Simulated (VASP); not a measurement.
# Zr7Ir8 (a cell with a defect) in VASP: a series of runs, part 2 of 2

VASP 6.6.1. The steps go on from the part before.

## 3. Single point, PBE

File INCAR:

```
  PREC = Accurate
  ENCUT = 520
  EDIFF = 1E-7
  ISMEAR = -1
  SIGMA = 0.1
  LREAL = Auto
  LASPH = True
  NELM = 80
  ALGO = Fast
  ISIF = 2
  LWAVE = False
  LCHARG = True
  GGA = PE
  LELF = True
  LVHAR = True
  NBANDS = 91
```

File KPOINTS:

```
regular mesh
0
Gamma
  2 2 2
```

File POSCAR:

```
Zr7Ir8
1.0
    6.6917140000      0.0000000000      0.0000000000
    0.0000000000      6.6917140000      0.0000000000
    0.0000000000      0.0000000000      6.6917140000
Zr Ir
7 8
Direct
    0.2579769548      0.2497963900      0.2510745379
    0.2399897844      0.2492645382      0.7504498847
    0.2469025126      0.7488260855      0.7487967956
    0.7582897297      0.2490438175      0.2512224820
    0.7741110872      0.2487108684      0.7521501965
    0.6505644144      0.7490460591      0.2505101085
    0.7494901904      0.7493432923      0.7510176018
    0.0059016270      0.0181387011      0.0228747074
   -0.0224480604     -0.0947564406      0.4545041823
   -0.0205594561      0.5936160750      0.0448887983
    0.0044139663      0.4805103745      0.4802040255
    0.4959641132     -0.0007355365     -0.0468607893
    0.5093981901      0.0436221572      0.5077479402
    0.5098403787      0.4539210731     -0.0055383419
    0.5004934461      0.4976588958      0.5475316190
```

Potentials or basis: VASP PAW PBE potentials, release 64 (Zr_sv, Ir).

Launch:

```sh
$ cat potpaw_PBE.64/Zr_sv/POTCAR potpaw_PBE.64/Ir/POTCAR > POTCAR
$ mpirun -np 1 vasp_std > vasp.out
```

OUTCAR:

```text
PREC = Accurate
   ENCUT = 520
   EDIFF = 1E-7
   ISMEAR = -1
   LREAL = Auto
   LASPH = True
   NELM = 80
   ISIF = 2
   GGA = PE

 ion  position               nearest neighbor table
   1  0.258  0.250  0.251-   8 2.75  11 2.76  14 2.77  13 2.77  15 3.05  12 3.05  10 3.27   9 3.27
                             4 3.34   2 3.34   4 3.35   2 3.35
   2  0.240  0.249  0.750-  12 2.75  15 2.77  13 2.79  14 2.79  11 2.85   8 2.86   5 3.12   3 3.34
                             1 3.34   3 3.35   1 3.35  10 3.50   9 3.51   5 3.57
   3  0.247  0.749  0.749-  12 2.73  15 2.74  10 2.86   9 2.87  11 3.01   8 3.04  13 3.09  14 3.11
                             7 3.33   2 3.34   2 3.35   7 3.36
   4  0.758  0.249  0.251-  11 2.73   8 2.73  14 2.76  13 2.76   9 3.05  10 3.07  15 3.11  12 3.14
                             5 3.34   1 3.34   1 3.35   5 3.35   6 3.42   6 3.42
   5  0.774  0.249  0.752-  14 2.76  13 2.77  15 2.83  12 2.84   8 2.84  11 2.84   2 3.12  10 3.32
                             9 3.33   4 3.34   7 3.35   4 3.35   7 3.35   2 3.57
   6  0.651  0.749  0.251-  14 2.78  13 2.78   9 2.78  15 2.79  10 2.80  12 2.80  11 3.35   8 3.35
                             7 3.41   7 3.41   4 3.42   4 3.42
   7  0.749  0.749  0.751-  10 2.71   9 2.71  15 2.73  12 2.74  13 3.02  14 3.02  11 3.07   8 3.08
                             3 3.33   5 3.35   5 3.35   3 3.36   6 3.41   6 3.41
   8  0.006  0.018  0.023-   4 2.73   1 2.75   5 2.84  10 2.85   2 2.86   9 2.99   3 3.04   7 3.08
                            12 3.31   6 3.35
   9  0.978  0.905  0.455-   7 2.71   6 2.78  11 2.85   3 2.87   8 2.99   4 3.05   1 3.27  13 3.29
                             5 3.33   2 3.51
  10  0.979  0.594  0.045-   7 2.71   6 2.80   8 2.85   3 2.86  11 3.01   4 3.07   1 3.27  14 3.30
                             5 3.32   2 3.50
  11  0.004  0.481  0.480-   4 2.73   1 2.76   5 2.84   9 2.85   2 2.85  10 3.01   3 3.01   7 3.07
                             6 3.35  15 3.35  15 3.40
  12  0.496  0.999  0.953-   3 2.73   7 2.74   2 2.75   6 2.80   5 2.84  13 3.00   1 3.05  14 3.06
                             4 3.14   8 3.31
  13  0.509  0.044  0.508-   4 2.76   1 2.77   5 2.77   6 2.78   2 2.79  12 3.00   7 3.02  15 3.05
                             3 3.09   9 3.29
  14  0.510  0.454  0.994-   4 2.76   5 2.76   1 2.77   6 2.78   2 2.79  15 3.01   7 3.02  12 3.06
                             3 3.11  10 3.30
  15  0.500  0.498  0.548-   7 2.73   3 2.74   2 2.77   6 2.79   5 2.83  14 3.01  13 3.05   1 3.05
                             4 3.11  11 3.35  11 3.40

  LATTYP: Found a simple cubic cell.
 ALAT       =     6.6917140000

  Lattice vectors:

 A1 = (   6.6917140000,   0.0000000000,   0.0000000000)
 A2 = (   0.0000000000,   6.6917140000,   0.0000000000)
 A3 = (   0.0000000000,   0.0000000000,   6.6917140000)

Analysis of symmetry for initial positions (statically):
=====================================================================
 Subroutine PRICEL returns:
 Original cell was already a primitive cell.

 Routine SETGRP: Setting up the symmetry group for a
 simple cubic supercell.

 Subroutine GETGRP returns: Found  1 space group operations
 (whereof  1 operations were pure point group operations)
 out of a pool of 48 trial point group operations.

The static configuration has the point symmetry C_1 .

Analysis of symmetry for dynamics (positions and initial velocities):
=====================================================================
 Subroutine PRICEL returns:
 Original cell was already a primitive cell.

 Routine SETGRP: Setting up the symmetry group for a
 simple cubic supercell.

 Subroutine GETGRP returns: Found  1 space group operations
[... 108 lines left out ...]
   LSORBIT =      F    spin-orbit coupling
   LASPH  =      T    aspherical Exc in radial PAW
   ENCUT  =  520.0 eV  38.22 Ry    6.18 a.u.  12.44 12.44 12.44*2*pi/ulx,y,z
   NELM   =     80;   NELMIN=  2; NELMDL= -5     # of ELM steps
   EDIFF  = 0.1E-06   stopping-criterion for ELM
   LREAL  =      T    real-space projection
   EDIFFG = 0.1E-05   stopping-criterion for IOM
   NSW    =      0    number of steps for IOM
   IBRION =     -1    ionic relax: 0-MD 1-quasi-New 2-CG
   NFREE  =      0    steps in history (QN), initial steepest desc. (CG)
   ISIF   =      2    stress and relaxation
   ISYM   =      2    0-nonsym 1-usesym 2-fastsym
   POTIM  = 0.5000    time-step for ionic-motion
   TEBEG  =    0.0;   TEEND  =   0.0 temperature during run
   PSTRESS=    0.0 pullay stress
   NELECT =     156.0000    total number of electrons
   NUPDOWN=      -1.0000    fix difference up-down
   EMIN   =  10.00;   EMAX   =-10.00  energy-range for DOS
   EFERMI =   0.00;   METHOD = LEGACY
   ISMEAR =    -1;   SIGMA  =   0.10  broadening in eV -4-tet -1-fermi 0-gaus
   EFERMI_NEDOS =   21; number of points for ismear=-14 and -15
   IALGO  =     68    algorithm
   IMIX   =      4    mixing-type and parameters
     AMIX     =   0.40;   BMIX     =  1.00
     AMIX_MAG =   1.60;   BMIX_MAG =  1.00
  volume/ion in A,a.u.               =      19.98       134.81
  Fermi-wavevector in a.u.,A,eV,Ry     =   1.316979  2.488730 23.598418  1.734435
  Thomas-Fermi vector in A             =   2.447053
   LORBIT       =      0    0 simple, 1 ext, 2 COOP (PROOUT), +10 PAW based schemes
   GGA     = PE    functional components
   LHFCALC =     F    Hartree Fock is set to
   AEXX    =    0.0000 exact exchange contribution
   IVDW    =     0    specifies the selected vdW correction
   LEPSILON=     F    determine dielectric tensor
   LRPA    =     F    only Hartree local field effects (RPA)
 non-spin polarized calculation
 RMM-DIIS sequential band-by-band and
  energy-cutoff  :      520.00
  volume of cell :      299.65
 maximum number of plane-waves:      8144
 NGX is ok and might be reduce to    50
   NGX = 25   NGY = 25   NGZ = 25

 number of electron     156.0000000 magnetization

 Free energy of the ion-electron system (eV)
  ---------------------------------------------------
  ext. energy  EPLUGINS =         0.00000000
  ---------------------------------------------------
  free energy    TOTEN  =      -138.95348877 eV

  energy without entropy =     -138.54551475  energy(sigma->0) =     -138.74950176

 E-fermi :   7.9524     XC(G=0): -11.7834

 val. band max:        7.8894883494   @ k =   0.5000   0.0000   0.0000
 cond. band min:       7.9784271805   @ k =   0.0000   0.0000   0.5000
 fundamental gap:      0.0889388311
 Fermi energy:         7.9524494096

 k-point     1 :       0.0000    0.0000    0.0000
  band No.  band energies     occupation
      1     -40.9625      2.00000
      2     -40.9382      2.00000
      3     -40.8921      2.00000
      4     -40.8628      2.00000
      5     -40.8115      2.00000
      6     -40.7912      2.00000
[... 733 lines left out ...]
     89      10.1606      0.00000
     90      10.2624      0.00000
 [bands above 90 left out]

------------------------ aborting loop because EDIFF is reached ----------------------------------------

  FORCE on cell =-STRESS in cart. coord.  units (eV):
  Direction    XX          YY          ZZ          XY          YZ          ZX
  --------------------------------------------------------------------------------------
  -------------------------------------------------------------------------------------
  Total      -14.5408211    -13.4046294    -13.0359555      0.1033583      1.2326477      0.1428910
  in kB      -77.7476730    -71.6726198    -69.7013738      0.5526417      6.5907895      0.7640174
  external PRESSURE =     -73.0405555 kB  Pullay stress =       0.0000000 kB

 VOLUME and BASIS-vectors are now :
 -----------------------------------------------------------------------------
  energy-cutoff  :      520.00
  volume of cell :      299.65
      direct lattice vectors                 reciprocal lattice vectors
     6.691714000  0.000000000  0.000000000     0.149438544  0.000000000  0.000000000
     0.000000000  6.691714000  0.000000000     0.000000000  0.149438544  0.000000000
     0.000000000  0.000000000  6.691714000     0.000000000  0.000000000  0.149438544

 POSITION                                       TOTAL-FORCE (eV/Angst)
 -----------------------------------------------------------------------------------
      1.72631      1.67157      1.68012         0.021319     -0.001057     -0.003304
      1.60594      1.66801      5.02180        -0.011380      0.004085     -0.003911
      1.65220      5.01093      5.01073        -0.000201      0.000792     -0.000560
      5.07426      1.66653      1.68111         0.020792     -0.002089      0.002622
      5.18013      1.66430      5.03317         0.042067     -0.004680     -0.004873
      4.35339      5.01240      1.67634        -0.133789      0.001116      0.010042
      5.01537      5.01439      5.02560         0.007081     -0.003004      0.001407
      0.03949      0.12138      0.15307         0.000168      0.000366      0.011713
      6.54150      6.05763      3.04141         0.027392     -0.098579     -0.037024
      6.55414      3.97231      0.30038         0.008716      0.104066      0.063818
      0.02954      3.21544      3.21339        -0.003681     -0.028172     -0.037291
      3.31885      6.68679      6.37814         0.000257      0.006248     -0.040804
      3.40875      0.29191      3.39770         0.032718      0.044878     -0.019078
      3.41171      3.03751      6.65465         0.017509     -0.017031     -0.005977
      3.34916      3.33019      3.66393        -0.028969     -0.006939      0.063219
 -----------------------------------------------------------------------------------
    total drift:                               -0.003297      0.000866     -0.000052

  FREE ENERGIE OF THE ION-ELECTRON SYSTEM (eV)
  ---------------------------------------------------
  free  energy   TOTEN  =      -138.9534887698 eV

  energy  without entropy=     -138.5455147468  energy(sigma->0) =     -138.74950176
```

Wall time 20 min (1 thread of Intel Xeon 6975P-C (Granite Rapids), shared host); peak memory 0.47 GiB.

What came out:

```yaml
Free_energy: -138.9535 eV
Pressure: -7.3 GPa
Largest_force: 0.134 eV/Å
Band_gap_on_the_k_mesh: none (metal or under the smearing width)
```

Forces in eV/Å, atoms in the order of the input:
```
Zr   0.021 -0.001 -0.003
Zr  -0.011  0.004 -0.004
Zr   0.000  0.001 -0.001
Zr   0.021 -0.002  0.003
Zr   0.042 -0.005 -0.005
Zr  -0.134  0.001  0.010
Zr   0.007 -0.003  0.001
Ir   0.000  0.000  0.012
Ir   0.027 -0.099 -0.037
Ir   0.009  0.104  0.064
Ir  -0.004 -0.028 -0.037
Ir   0.000  0.006 -0.041
Ir   0.033  0.045 -0.019
Ir   0.018 -0.017 -0.006
Ir  -0.029 -0.007  0.063
```

Stress tensor (GPa, compression positive):
```
-7.77  0.06  0.08
 0.06 -7.17  0.66
 0.08  0.66 -6.97
```

Caveat: the k mesh is coarse (spacing up to 0.47 Å⁻¹), so the values aren't converged. Spin-orbit coupling is left out, which matters for the levels of Ir.

## 4. Single point, PBE

File INCAR:

```
SYSTEM = Zr7Ir8
ALGO = Fast
EDIFF = 1E-7
ENCUT = 520
GGA = PE
ISIF = 2
ISMEAR = -1
LASPH = .TRUE.
LCHARG = .FALSE.
LREAL = Auto
LWAVE = .FALSE.
NBANDS = 91
NELM = 60
PREC = Accurate
SIGMA = 0.1
```

File KPOINTS:

```
k-points
0
G
  2 2 2
  0 0 0
```

File POSCAR:

```
Zr7Ir8
1.0
    6.6917140000      0.0000000000      0.0000000000
    0.0000000000      6.6917140000      0.0000000000
    0.0000000000      0.0000000000      6.6917140000
Zr Ir
7 8
Direct
    0.2285254570      0.2324527020      0.2616728689
    0.2355813473      0.2554421782      0.7628360985
    0.2669481989      0.7567600767      0.7466669974
    0.7408820819      0.2571505596      0.2488171192
    0.7802667598      0.2528778128      0.7482349066
    0.4872956316      0.7472460718      0.2513357564
    0.7685903791      0.7488846654      0.7494990073
    0.0055027755     -0.0219437053     -0.0223274635
   -0.0455286941     -0.0897424785      0.3681717419
   -0.0082936898      0.5711910282      0.1247143856
    0.0152917474      0.5190561043      0.5205625943
    0.4814238923      0.0567712547     -0.0049012854
    0.5364912487      0.0114770297      0.5447008046
    0.5271833196      0.4922850857     -0.0503479378
    0.4736577206      0.4437332498      0.5097749246
```

Launch:

```sh
$ cat potpaw_PBE.64/Zr_sv/POTCAR potpaw_PBE.64/Ir/POTCAR > POTCAR
$ mpirun -np 1 vasp_std > vasp.out
```

Wall time 18 min (1 thread of Intel Xeon 6975P-C (Granite Rapids), shared host); peak memory 0.45 GiB.

The run converged. Its results:

| Property | Result |
| --- | --- |
| Free energy | -138.5619 eV |
| Pressure | -6.4 GPa |
| Largest force | 0.033 eV/Å |
| Band gap on the k mesh | none (metal or under the smearing width) |

Forces in eV/Å, atoms in the order of the input:
```
Zr  -0.003 -0.003  0.007
Zr  -0.002  0.013  0.021
Zr   0.002  0.003  0.004
Zr  -0.008  0.008 -0.008
Zr  -0.002  0.000 -0.009
Zr   0.012 -0.009  0.001
Zr   0.006  0.004  0.001
Ir  -0.005  0.004 -0.019
Ir  -0.015  0.006  0.015
Ir   0.014 -0.027 -0.012
Ir   0.003 -0.017  0.015
Ir   0.016 -0.008  0.006
Ir   0.001  0.003 -0.007
Ir  -0.025  0.006  0.000
Ir   0.004  0.018 -0.016
```

Stress tensor (GPa, compression positive):
```
-8.13  0.23  0.83
 0.23 -7.03  0.35
 0.83  0.35 -4.04
```

Levels at points of the mesh, in eV from the Fermi level:
```csv
k point,band 76,band 77,band 78,band 79,band 80,band 81
"(0.00, 0.00, 0.00)",-0.46,0.07,0.11,0.28,0.43,0.53
"(0.50, 0.00, 0.00)",-0.44,-0.37,-0.26,-0.05,0.26,0.29
"(0.00, 0.50, 0.00)",-0.35,-0.16,-0.09,-0.01,0.21,0.42
"(0.00, 0.00, 0.50)",-0.44,-0.25,-0.16,-0.08,0.20,0.28
"(0.50, 0.50, 0.00)",-0.54,-0.41,-0.36,0.03,0.45,0.58
"(0.00, 0.50, 0.50)",-0.38,-0.33,-0.23,0.07,0.17,0.23
"(0.50, 0.00, 0.50)",-0.68,-0.30,-0.28,-0.22,0.39,0.64
"(0.50, 0.50, 0.50)",-0.20,0.06,0.22,0.47,0.61,0.73
```

Caveat: the k mesh is coarse (spacing up to 0.47 Å⁻¹), so the values aren't converged. Spin-orbit coupling is left out, which matters for the levels of Ir.

## 5. Single point, PBE

File INCAR:

```
SYSTEM = Zr7Ir8
PREC = Accurate ; ENCUT = 520
EDIFF = 1E-7 ; ISMEAR = -1
SIGMA = 0.1 ; LREAL = Auto
LASPH = .True. ; NELM = 100
ALGO = Fast ; ISIF = 2
LWAVE = .False. ; LCHARG = .True.
GGA = PE ; LELF = .True.
LVHAR = .True. ; NBANDS = 91
```

File KPOINTS:

```
regular mesh
0
Gamma
  2 2 2
  0 0 0
```

File POSCAR:

```
Zr7Ir8
1.0
    6.6917140000      0.0000000000      0.0000000000
    0.0000000000      6.6917140000      0.0000000000
    0.0000000000      0.0000000000      6.6917140000
Zr Ir
7 8
Direct
    0.2461994042      0.2466273962      0.2521481044
    0.2291777563      0.2488504440      0.7525299198
    0.2487246167      0.7498736497      0.7500555164
    0.7510803660      0.2515383951      0.2501010952
    0.7646854005      0.2493941014      0.7502258764
    0.3870731774      0.7480585691      0.2512286090
    0.7473314012      0.7487447909      0.7497566393
   -0.0013824560     -0.0190389189     -0.0229317930
    0.0182474923     -0.0855547622      0.3754239945
    0.0235449393      0.5815208181      0.1230991044
    0.0009750865      0.5160618042      0.5232193127
    0.5008604671      0.0556107150     -0.0004813416
    0.4984727381      0.0058995349      0.5482632701
    0.4972211903      0.4926089190     -0.0473200140
    0.4983516929      0.4422636712      0.5035106103
```

Launch:

```sh
$ cat potpaw_PBE.64/Zr_sv/POTCAR potpaw_PBE.64/Ir/POTCAR > POTCAR
$ mpirun -np 1 vasp_std > vasp.out
```

Wall time 20 min (1 thread of Intel Xeon 6975P-C (Granite Rapids), shared host); peak memory 0.46 GiB.

The run converged. Its results:

```
Free energy            : -139.0168 eV
Pressure               : -6.4 GPa
Largest force          : 0.147 eV/Å
Band gap on the k mesh : none (metal or under the smearing width)
```

Forces in eV/Å, atoms in the order of the input:
```
Zr   0.028  0.016 -0.012
Zr  -0.001 -0.004 -0.002
Zr  -0.015 -0.016  0.005
Zr   0.026  0.002 -0.002
Zr  -0.007 -0.008  0.002
Zr  -0.147 -0.007 -0.004
Zr  -0.024  0.001  0.004
Ir  -0.007  0.022 -0.019
Ir   0.089  0.052  0.047
Ir   0.059 -0.029 -0.041
Ir  -0.014 -0.019  0.012
Ir   0.040 -0.018  0.021
Ir  -0.033 -0.019 -0.001
Ir  -0.032  0.009  0.009
Ir   0.039  0.017 -0.020
```

Stress tensor (GPa, compression positive):
```
-7.63  0.08  0.19
 0.08 -6.92  0.30
 0.19  0.30 -4.53
```

Levels at points of the mesh, in eV from the Fermi level:
```tsv
k point	band 76	band 77	band 78	band 79	band 80	band 81
(0.00, 0.00, 0.00)	-0.23	-0.12	0.03	0.28	0.36	0.67
(0.50, 0.00, 0.00)	-0.34	-0.32	-0.24	-0.09	0.24	0.26
(0.00, 0.50, 0.00)	-0.21	-0.19	-0.07	-0.06	0.26	0.31
(0.00, 0.00, 0.50)	-0.36	-0.31	-0.18	-0.07	0.22	0.33
(0.50, 0.50, 0.00)	-0.56	-0.50	-0.44	0.03	0.40	0.69
(0.00, 0.50, 0.50)	-0.32	-0.27	-0.23	0.12	0.18	0.23
(0.50, 0.00, 0.50)	-0.48	-0.43	-0.39	-0.12	0.37	0.63
(0.50, 0.50, 0.50)	-0.18	0.21	0.50	0.58	0.69	0.87
```

Caveat: the k mesh is coarse (spacing up to 0.47 Å⁻¹), so the values aren't converged.
